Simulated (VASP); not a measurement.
# SrIr2 (Fd-3m) in VASP: a series of runs, part 2 of 2

VASP 6.6.1.

## (3) Single point, r2SCAN

This run uses another cell than the first one, of 17.88 Å³/atom.

POSCAR reads:

```
SrIr2
1.0
    0.0000000000      3.7710061400      3.7710061400
    3.7710061400      0.0000000000      3.7710061400
    3.7710061400      3.7710061400      0.0000000000
Sr Ir
2 4
Direct
    0.0000000000      0.0000000000      0.0000000000
    0.2500000000      0.2500000000      0.2500000000
    0.6250000000      0.6250000000      0.6250000000
    0.1250000000      0.6250000000      0.6250000000
    0.6250000000      0.6250000000      0.1250000000
    0.6250000000      0.1250000000      0.6250000000
```

INCAR.step1 reads:

```
SYSTEM = SrIr2
  PREC = Accurate
  ENCUT = 520
  ISMEAR = -1
  SIGMA = 0.1
  LREAL = .False.
  LASPH = .True.
  NELM = 100
  NBANDS = 37
  GGA = PE
  ALGO = Normal
  EDIFF = 1E-4
  LWAVE = .True.
  LCHARG = .False.
```

INCAR.step2 reads:

```
SYSTEM = SrIr2
  PREC = Accurate
  ENCUT = 520
  EDIFF = 1E-7
  ISMEAR = -1
  SIGMA = 0.1
  LREAL = .False.
  LASPH = .True.
  NELM = 100
  ALGO = Normal
  ISIF = 2
  LWAVE = .False.
  LCHARG = .False.
  METAGGA = R2SCAN
  LMIXTAU = .True.
  NBANDS = 37
  ISTART = 1
```

KPOINTS reads:

```
Automatic mesh
0
Gamma
  8 8 8
  0 0 0
```

Potentials or basis: VASP PAW PBE potentials, release 64 (Sr_sv, Ir).

Started as:

```sh
$ cat potpaw_PBE.64/Sr_sv/POTCAR potpaw_PBE.64/Ir/POTCAR > POTCAR
$ cp INCAR.step1 INCAR
$ mpirun -np 1 vasp_std > vasp.out
$ cp INCAR.step2 INCAR
$ mpirun -np 1 vasp_std > vasp.out
```

OUTCAR:

```text
SYSTEM = SrIr2
   PREC = Accurate
   ENCUT = 520
   EDIFF = 1E-7
   ISMEAR = -1
   LREAL = .False.
   LASPH = .True.
   NELM = 100
   ISIF = 2
   METAGGA = R2SCAN
   ISTART = 1

 ion  position               nearest neighbor table
   1  0.000  0.000  0.000-   3 3.13   3 3.13   3 3.13   4 3.13   5 3.13   6 3.13   6 3.13   4 3.13
                             6 3.13   5 3.13   4 3.13   5 3.13   2 3.27   2 3.27   2 3.27   2 3.27
   2  0.250  0.250  0.250-   4 3.13   5 3.13   6 3.13   3 3.13   3 3.13   3 3.13   4 3.13   4 3.13
                             5 3.13   6 3.13   5 3.13   6 3.13   1 3.27   1 3.27   1 3.27   1 3.27
[... 1175 lines left out ...]
  -------------------------------------------------------------------------------------
  Total        8.5019716      8.5019716      8.5019716      0.0000000      0.0000000     -0.0000000
  in kB      127.0072513    127.0072513    127.0072513      0.0000000      0.0000000     -0.0000000
  external PRESSURE =     127.0072513 kB  Pullay stress =       0.0000000 kB

 VOLUME and BASIS-vectors are now :
 -----------------------------------------------------------------------------
  energy-cutoff  :      520.00
  volume of cell :      107.25
      direct lattice vectors                 reciprocal lattice vectors
     0.000000000  3.771006140  3.771006140    -0.132590609  0.132590609  0.132590609
     3.771006140  0.000000000  3.771006140     0.132590609 -0.132590609  0.132590609
     3.771006140  3.771006140  0.000000000     0.132590609  0.132590609 -0.132590609

 POSITION                                       TOTAL-FORCE (eV/Angst)
 -----------------------------------------------------------------------------------
      0.00000      0.00000      0.00000        -0.000000     -0.000000     -0.000000
      1.88550      1.88550      1.88550         0.000000     -0.000000      0.000000
      4.71376      4.71376      4.71376        -0.000000      0.000000      0.000000
      4.71376      2.82825      2.82825        -0.000000      0.000000      0.000000
      2.82825      2.82825      4.71376        -0.000000      0.000000      0.000000
      2.82825      4.71376      2.82825        -0.000000      0.000000      0.000000
 -----------------------------------------------------------------------------------
    total drift:                                0.000000      0.000000      0.000000

  FREE ENERGIE OF THE ION-ELECTRON SYSTEM (eV)
  ---------------------------------------------------
  free  energy   TOTEN  =      -241.5299068211 eV

  energy  without entropy=     -241.3628793521  energy(sigma->0) =     -241.44639309
```

Wall time 3.4 min (1 thread of Intel Xeon 6975P-C (Granite Rapids), shared host); peak memory 0.32 GiB.

Results:

```yaml
Free_energy: -241.5299 eV
Pressure: 12.7 GPa
Band_gap_on_the_k_mesh: zero (bands 28 and 29 overlap by 1.07 eV)
```

Caveat: the cell stands under pressure; the PAW data sets were made with another functional, which shifts forces and pressure a little; spin-orbit coupling is left out, which moves the levels of the heavy elements.

## (4) Single point, r2SCAN

This run uses another cell than the first one, of 18.26 Å³/atom.

POSCAR: that of step 3 with these lines changed.

```diff
@@ -2,5 +2,5 @@
 1.0
-    0.0000000000      3.7710061400      3.7710061400
-    3.7710061400      0.0000000000      3.7710061400
-    3.7710061400      3.7710061400      0.0000000000
+    0.0000000000      3.7975633900      3.7975633900
+    3.7975633900      0.0000000000      3.7975633900
+    3.7975633900      3.7975633900      0.0000000000
 Sr Ir
```

INCAR.step1 reads:

```
PREC = Accurate
ENCUT = 520
ISMEAR = -1
SIGMA = 0.1
LREAL = False
LASPH = True
NELM = 100
NBANDS = 37
GGA = PE
ALGO = Normal
EDIFF = 1E-4
LWAVE = True
LCHARG = False
```

INCAR.step2 reads:

```
PREC = Accurate
ENCUT = 520
EDIFF = 1E-6
ISMEAR = -1
SIGMA = 0.1
LREAL = False
LASPH = True
NELM = 100
ALGO = Normal
ISIF = 2
LWAVE = False
LCHARG = True
METAGGA = R2SCAN
LMIXTAU = True
LELF = True
LVHAR = True
NBANDS = 37
ISTART = 1
```

KPOINTS reads:

```
Automatic mesh
0
Gamma
  8 8 8
```

Started as:

```sh
$ cat potpaw_PBE.64/Sr_sv/POTCAR potpaw_PBE.64/Ir/POTCAR > POTCAR
$ cp INCAR.step1 INCAR
$ mpirun -np 1 vasp_std > vasp.out
$ cp INCAR.step2 INCAR
$ mpirun -np 1 vasp_std > vasp.out
```

Wall time 3 min (1 thread of Intel Xeon 6975P-C (Granite Rapids), shared host); peak memory 0.31 GiB.

It converged, with:

```
Free energy            : -241.6793 eV
Pressure               : 8.3 GPa
Band gap on the k mesh : zero (bands 28 and 29 overlap by 1.11 eV)
```

Levels at points of the mesh, in eV from the Fermi level:
| k point | band 24 | band 25 | band 26 | band 27 | band 28 | band 29 | band 30 | band 31 | band 32 | band 33 |
| --- | --- | --- | --- | --- | --- | --- | --- | --- | --- | --- |
| (0.00, 0.00, 0.00) | -0.35 | -0.22 | -0.22 | 0.93 | 0.93 | 1.36 | 1.49 | 1.49 | 1.49 | 2.58 |
| (0.50, 0.00, 0.00) | -1.91 | -0.49 | -0.49 | -0.47 | 0.02 | 0.02 | 2.10 | 2.58 | 2.78 | 2.78 |
| (0.50, 0.50, 0.00) | -2.23 | -1.78 | -1.78 | -0.34 | -0.34 | -0.18 | -0.18 | 2.16 | 2.16 | 4.42 |

Caveat: the cell stands under pressure; the PAW data sets were made with another functional, which shifts forces and pressure a little; spin-orbit coupling is left out, which moves the levels of the heavy elements.

## (5) The runs side by side

| cell | k mesh | gap on the mesh (eV) | pressure (GPa) |
| --- | --- | --- | --- |
| a = 5.444 Å, angles 60.0°, 6 atoms | 7 × 7 × 7 | none | 0.8 |
| a = 5.333 Å, angles 60.0°, 6 atoms | 8 × 8 × 8 | none | 12.7 |
| a = 5.371 Å, angles 60.0°, 6 atoms | 8 × 8 × 8 | none | 8.3 |

Alike in all rows: task single point; level r2SCAN; potentials or basis VASP PAW PBE potentials, release 64 (Sr_sv, Ir); no spin polarisation; cutoff (eV) 520; smearing fermi-dirac 0.1 eV.

Caveats: the PAW data sets were made with another functional, which shifts forces and pressure a little; spin-orbit coupling is left out, which moves the levels of the heavy elements; the cell stands under pressure (at least some runs).

Absolute energies hang on the potentials; compare differences alone.
